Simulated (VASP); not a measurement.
# MgPd (Pm-3m) in VASP: further runs

Runs on MgPd. Level: r2SCAN. Tasks: single point.

Everything below comes from runs of VASP 6.6.1. Logs are shortened: lines on timing, memory, paths and dates and some standing lists are left out, and cuts for length are marked.

**1. The cell of the first run**

The structure is cubic, space group Pm-3m (No. 221). Conventional cell: a = 3.093 Å, b = 3.093 Å, c = 3.093 Å, α = 90.00°, β = 90.00°, γ = 90.00°. Mg (site symmetry m-3m) has 8 Pd at 2.68 Å and 6 Mg at 3.09 Å within 3.5 Å. Pd (site symmetry m-3m) has 8 Mg at 2.68 Å and 6 Pd at 3.09 Å within 3.5 Å.

**2. Single point, r2SCAN**

POSCAR

```
MgPd
1.0
    3.0931766000      0.0000000000      0.0000000000
    0.0000000000      3.0931766000      0.0000000000
    0.0000000000      0.0000000000      3.0931766000
Mg Pd
1 1
Direct
    0.0000000000      0.0000000000      0.0000000000
    0.5000000000      0.5000000000      0.5000000000
```

INCAR.step1

```
SYSTEM = MgPd
PREC = Accurate ; ENCUT = 520
ISMEAR = -1 ; SIGMA = 0.1
LREAL = .FALSE. ; LASPH = .TRUE.
NELM = 80 ; NBANDS = 13
GGA = PE ; ALGO = Normal
EDIFF = 1E-4 ; LWAVE = .TRUE.
LCHARG = .FALSE.
```

INCAR.step2

```
SYSTEM = MgPd
PREC = Accurate ; ENCUT = 520
EDIFF = 1E-6 ; ISMEAR = -1
SIGMA = 0.1 ; LREAL = .FALSE.
LASPH = .TRUE. ; NELM = 80
ALGO = Normal ; ISIF = 2
LWAVE = .FALSE. ; LCHARG = .FALSE.
METAGGA = R2SCAN ; LMIXTAU = .TRUE.
NBANDS = 13 ; ISTART = 1
```

KPOINTS

```
Automatic mesh
0
G
  11 11 11
  0 0 0
```

Potentials or basis: VASP PAW PBE potentials, release 64 (Mg, Pd).

Run with:

```bash
cat potpaw_PBE.64/Mg/POTCAR potpaw_PBE.64/Pd/POTCAR > POTCAR
cp INCAR.step1 INCAR
mpirun -np 1 vasp_std > vasp.out
cp INCAR.step2 INCAR
mpirun -np 1 vasp_std > vasp.out
```

OUTCAR:

```text
SYSTEM = MgPd
   PREC = Accurate
   ENCUT = 520
   EDIFF = 1E-6
   ISMEAR = -1
   LREAL = .FALSE.
   LASPH = .TRUE.
   NELM = 80
   ISIF = 2
   METAGGA = R2SCAN
   ISTART = 1

 ion  position               nearest neighbor table
   1  0.000  0.000  0.000-   2 2.68   2 2.68   2 2.68   2 2.68   2 2.68   2 2.68   2 2.68   2 2.68

   2  0.500  0.500  0.500-   1 2.68   1 2.68   1 2.68   1 2.68   1 2.68   1 2.68   1 2.68   1 2.68

  LATTYP: Found a simple cubic cell.
 ALAT       =     3.0931766000

  Lattice vectors:

 A1 = (   3.0931766000,   0.0000000000,   0.0000000000)
 A2 = (   0.0000000000,   3.0931766000,   0.0000000000)
 A3 = (   0.0000000000,   0.0000000000,   3.0931766000)

Analysis of symmetry for initial positions (statically):
=====================================================================
 Subroutine PRICEL returns:
 Original cell was already a primitive cell.

 Routine SETGRP: Setting up the symmetry group for a
 simple cubic supercell.

 Subroutine GETGRP returns: Found 48 space group operations
 (whereof 48 operations were pure point group operations)
 out of a pool of 48 trial point group operations.

The static configuration has the point symmetry O_h .

Analysis of symmetry for dynamics (positions and initial velocities):
=====================================================================
 Subroutine PRICEL returns:
 Original cell was already a primitive cell.

 Routine SETGRP: Setting up the symmetry group for a
 simple cubic supercell.

 Subroutine GETGRP returns: Found 48 space group operations
 (whereof 48 operations were pure point group operations)
 out of a pool of 48 trial point group operations.

The dynamic configuration has the point symmetry O_h .

 Subroutine INISYM returns: Found 48 space group operations
 (whereof 48 operations are pure point group operations),
 and found     1 'primitive' translations

----------------------------------------------------------------------------------------

                                     Primitive cell

  volume of cell :      29.5947

  direct lattice vectors                    reciprocal lattice vectors
     3.093176600  0.000000000  0.000000000     0.323292243  0.000000000  0.000000000
     0.000000000  3.093176600  0.000000000     0.000000000  0.323292243  0.000000000
     0.000000000  0.000000000  3.093176600     0.000000000  0.000000000  0.323292243

  length of vectors
     3.093176600  3.093176600  3.093176600     0.323292243  0.323292243  0.323292243

  position of ions in fractional coordinates (direct lattice)
     0.000000000  0.000000000  0.000000000
     0.500000000  0.500000000  0.500000000

  ion indices of the primitive-cell ions
   primitive index   ion index
                 1           1
                 2           2

----------------------------------------------------------------------------------------

 KPOINTS: Automatic mesh

Automatic generation of k-mesh.
 Grid dimensions read from file:
 generate k-points for:   11   11   11

 Generating k-lattice:

  Cartesian coordinates                     Fractional coordinates (reciprocal lattice)
     0.029390204  0.000000000  0.000000000     0.090909091  0.000000000  0.000000000
     0.000000000  0.029390204  0.000000000     0.000000000  0.090909091  0.000000000
     0.000000000  0.000000000  0.029390204     0.000000000  0.000000000  0.090909091

  Length of vectors
     0.029390204  0.029390204  0.029390204

  Shift w.r.t. Gamma in fractional coordinates (k-lattice)
     0.000000000  0.000000000  0.000000000

 Subroutine IBZKPT returns following result:
 ===========================================

 Found     56 irreducible k-points:

 Following reciprocal coordinates:
            Coordinates               Weight
  0.000000  0.000000  0.000000      1.000000
  0.090909  0.000000  0.000000      6.000000
  0.181818  0.000000  0.000000      6.000000
  0.272727  0.000000  0.000000      6.000000
  0.363636  0.000000  0.000000      6.000000
  0.454545  0.000000  0.000000      6.000000
[... 16 lines left out ...]
  0.181818  0.090909  0.090909     24.000000
  0.272727  0.090909  0.090909     24.000000
 [... further k-points ...]
   k-points           NKPTS =     56   k-points in BZ     NKDIM =     56   number of bands    NBANDS=     13
   number of dos      NEDOS =    301   number of ions     NIONS =      2
   total plane-waves  NPLWV =  13824
   dimension x,y,z NGX =    24 NGY =   24 NGZ =   24
   dimension x,y,z NGXF=    48 NGYF=   48 NGZF=   48
   ions per type =               1   1
   NGX,Y,Z   is equivalent  to a cutoff of  12.90, 12.90, 12.90 a.u.
   NGXF,Y,Z  is equivalent  to a cutoff of  25.80, 25.80, 25.80 a.u.
 SYSTEM =  MgPd
   PREC   = accura    normal or accurate (medium, high low for compatibility)
   ISTART =      1    job   : 0-new  1-cont  2-samecut
   ICHARG =      0    charge: 1-file 2-atom 10-const
   ISPIN  =      1    spin polarized calculation?
   LNONCOLLINEAR =      F non collinear calculations
   LSORBIT =      F    spin-orbit coupling
   LASPH  =      T    aspherical Exc in radial PAW
   ENCUT  =  520.0 eV  38.22 Ry    6.18 a.u.   5.75  5.75  5.75*2*pi/ulx,y,z
   NELM   =     80;   NELMIN=  2; NELMDL=  0     # of ELM steps
   EDIFF  = 0.1E-05   stopping-criterion for ELM
   LREAL  =      F    real-space projection
[... 7 lines left out ...]
   TEBEG  =    0.0;   TEEND  =   0.0 temperature during run
   PSTRESS=    0.0 pullay stress
   NELECT =      12.0000    total number of electrons
   NUPDOWN=      -1.0000    fix difference up-down
   EMIN   =  10.00;   EMAX   =-10.00  energy-range for DOS
   EFERMI =   0.00;   METHOD = LEGACY
   ISMEAR =    -1;   SIGMA  =   0.10  broadening in eV -4-tet -1-fermi 0-gaus
   EFERMI_NEDOS =   21; number of points for ismear=-14 and -15
   IALGO  =     38    algorithm
   IMIX   =      4    mixing-type and parameters
     AMIX     =   0.40;   BMIX     =  1.00
     AMIX_MAG =   1.60;   BMIX_MAG =  1.00
  volume/ion in A,a.u.               =      14.80        99.86
  Fermi-wavevector in a.u.,A,eV,Ry     =   1.211706  2.289792 19.976496  1.468231
  Thomas-Fermi vector in A             =   2.347213
   LORBIT       =      0    0 simple, 1 ext, 2 COOP (PROOUT), +10 PAW based schemes
   METAGGA = R2SCAN    functional components
   LHFCALC =     F    Hartree Fock is set to
   AEXX    =    0.0000 exact exchange contribution
   IVDW    =     0    specifies the selected vdW correction
   LEPSILON=     F    determine dielectric tensor
   LRPA    =     F    only Hartree local field effects (RPA)
 non-spin polarized calculation
  energy-cutoff  :      520.00
  volume of cell :       29.59
 maximum number of plane-waves:       812
 NGX is ok and might be reduce to    24
   NGX = 11   NGY = 11   NGZ = 11

 number of electron      12.0000003 magnetization

 Free energy of the ion-electron system (eV)
  ---------------------------------------------------
  ext. energy  EPLUGINS =         0.00000000
  ---------------------------------------------------
  free energy    TOTEN  =       -28.53239978 eV

  energy without entropy =      -28.50100213  energy(sigma->0) =      -28.51670096

 E-fermi :   7.5186     XC(G=0): -12.4180

 val. band max:        7.4999832119   @ k =   0.4545   0.1818   0.0909
 cond. band min:       7.5489987149   @ k =   0.4545   0.2727   0.0000
 fundamental gap:      0.0490155030
 Fermi energy:         7.5186331803

 k-point     1 :       0.0000    0.0000    0.0000
  band No.  band energies     occupation
      1      -0.9608      2.00000
      2       2.8089      2.00000
      3       2.8089      2.00000
      4       5.0954      2.00000
      5       5.0954      2.00000
      6       5.0954      2.00000
      7      15.2637      0.00000
      8      15.2637      0.00000
      9      15.2637      0.00000
     10      17.9924      0.00000
     11      17.9924      0.00000
     12      24.1162      0.00000
     13      28.2964      0.00000

 k-point     2 :       0.0909    0.0000    0.0000
  band No.  band energies     occupation
      1      -0.8097      2.00000
      2       2.8413      2.00000
      3       2.8761      2.00000
      4       5.0163      2.00000
      5       5.0163      2.00000
      6       5.1043      2.00000
      7      14.0145      0.00000
      8      15.4699      0.00000
      9      15.4699      0.00000
     10      17.8659      0.00000
     11      19.0167      0.00000
     12      24.6112      0.00000
     13      27.6610      0.00000

 k-point     3 :       0.1818    0.0000    0.0000
  band No.  band energies     occupation
      1      -0.3710      2.00000
      2       2.9299      2.00000
      3       3.0609      2.00000
      4       4.8135      2.00000
      5       4.8135      2.00000
      6       5.1281      2.00000
      7      12.0037      0.00000
      8      16.0462      0.00000
      9      16.0462      0.00000
     10      17.5240      0.00000
     11      20.3155      0.00000
     12      26.1199      0.00000
     13      26.2970      0.00000
[... 305 lines left out ...]
 k-point    23 :       0.1818    0.0909    0.0909
  band No.  band energies     occupation
      1      -0.0791      2.00000
      2       3.0461      2.00000
      3       3.1502      2.00000
      4       4.7302      2.00000
      5       4.7370      2.00000
      6       4.9679      2.00000
      7      12.2721      0.00000
      8      14.5939      0.00000
      9      15.2608      0.00000
     10      19.1390      0.00000
     11      21.0445      0.00000
     12      25.0956      0.00000
     13      25.1966      0.00000

 k-point    24 :       0.2727    0.0909    0.0909
  band No.  band energies     occupation
      1       0.5820      2.00000
      2       3.1657      2.00000
      3       3.3772      2.00000
      4       4.4623      2.00000
      5       4.5479      2.00000
      6       5.0003      2.00000
      7      10.3207      0.00000
      8      15.2025      0.00000
      9      16.0074      0.00000
     10      18.7077      0.00000
     11      22.3741      0.00000
     12      23.5062      0.00000
     13      24.1385      0.00000

 [... further k-points ...]

------------------------ aborting loop because EDIFF is reached ----------------------------------------

  FORCE on cell =-STRESS in cart. coord.  units (eV):
  Direction    XX          YY          ZZ          XY          YZ          ZX
  --------------------------------------------------------------------------------------
  -------------------------------------------------------------------------------------
  Total        1.2788448      1.2788448      1.2788448      0.0000000      0.0000000      0.0000000
  in kB       69.2331779     69.2331779     69.2331779      0.0000000      0.0000000      0.0000000
  external PRESSURE =      69.2331779 kB  Pullay stress =       0.0000000 kB

 VOLUME and BASIS-vectors are now :
 -----------------------------------------------------------------------------
  energy-cutoff  :      520.00
  volume of cell :       29.59
      direct lattice vectors                 reciprocal lattice vectors
     3.093176600  0.000000000  0.000000000     0.323292243  0.000000000  0.000000000
     0.000000000  3.093176600  0.000000000     0.000000000  0.323292243  0.000000000
     0.000000000  0.000000000  3.093176600     0.000000000  0.000000000  0.323292243

 POSITION                                       TOTAL-FORCE (eV/Angst)
 -----------------------------------------------------------------------------------
      0.00000      0.00000      0.00000         0.000000      0.000000      0.000000
      1.54659      1.54659      1.54659         0.000000      0.000000      0.000000
 -----------------------------------------------------------------------------------
    total drift:                                0.000000     -0.000000     -0.000000

  FREE ENERGIE OF THE ION-ELECTRON SYSTEM (eV)
  ---------------------------------------------------
  free  energy   TOTEN  =       -28.5323997839 eV

  energy  without entropy=      -28.5010021289  energy(sigma->0) =      -28.51670096
```

Wall time 77 s (1 thread of Intel Xeon 8259CL, shared host); peak memory 0.16 GiB.

What came out:

| Item | Value |
| --- | --- |
| Free energy | -28.5324 eV |
| Pressure | 6.9 GPa |
| Band gap on the k mesh | zero (bands 6 and 7 overlap by 2.90 eV) |

Caveat: the cell stands under pressure; the PAW data sets were made with another functional, which shifts forces and pressure a little.

**3. Single point, r2SCAN**

This run uses another cell than the first one, of 15.11 Å³/atom.

POSCAR

```
MgPd
1.0
    3.1149602500      0.0000000000      0.0000000000
    0.0000000000      3.1149602500      0.0000000000
    0.0000000000      0.0000000000      3.1149602500
Mg Pd
1 1
Direct
    0.0000000000      0.0000000000      0.0000000000
    0.5000000000      0.5000000000      0.5000000000
```

INCAR.step1

```
ALGO = Normal
EDIFF = 1E-4
ENCUT = 520
GGA = PE
ISMEAR = -1
LASPH = True
LCHARG = False
LREAL = False
LWAVE = True
NBANDS = 13
NELM = 60
PREC = Accurate
SIGMA = 0.1
```

INCAR.step2

```
ALGO = Normal
EDIFF = 1E-7
ENCUT = 520
ISIF = 2
ISMEAR = -1
ISTART = 1
LASPH = True
LCHARG = False
LMIXTAU = True
LREAL = False
LWAVE = False
METAGGA = R2SCAN
NBANDS = 13
NELM = 60
PREC = Accurate
SIGMA = 0.1
```

KPOINTS

```
k-points
0
Gamma
  11 11 11
```

Potentials or basis: VASP PAW PBE potentials, release 64 (Mg, Pd).

Run with:

```bash
cat potpaw_PBE.64/Mg/POTCAR potpaw_PBE.64/Pd/POTCAR > POTCAR
cp INCAR.step1 INCAR
mpirun -np 1 vasp_std > vasp.out
cp INCAR.step2 INCAR
mpirun -np 1 vasp_std > vasp.out
```

Wall time 1.9 min (1 thread of Intel Xeon 8259CL, shared host); peak memory 0.16 GiB.

Results (log left out):

```yaml
Free_energy: -28.5543 eV
Pressure: 4.2 GPa
Band_gap_on_the_k_mesh: zero (bands 6 and 7 overlap by 2.91 eV)
```

Levels at points of the mesh, in eV from the Fermi level:
| k point | band 3 | band 4 | band 5 | band 6 | band 7 | band 8 | band 9 | band 10 |
| --- | --- | --- | --- | --- | --- | --- | --- | --- |
| (0.00, 0.00, 0.00) | -4.57 | -2.37 | -2.37 | -2.37 | 7.65 | 7.65 | 7.65 | 10.38 |

Caveat: the cell stands under pressure; the PAW data sets were made with another functional, which shifts forces and pressure a little.

[end of part 1 of 2]
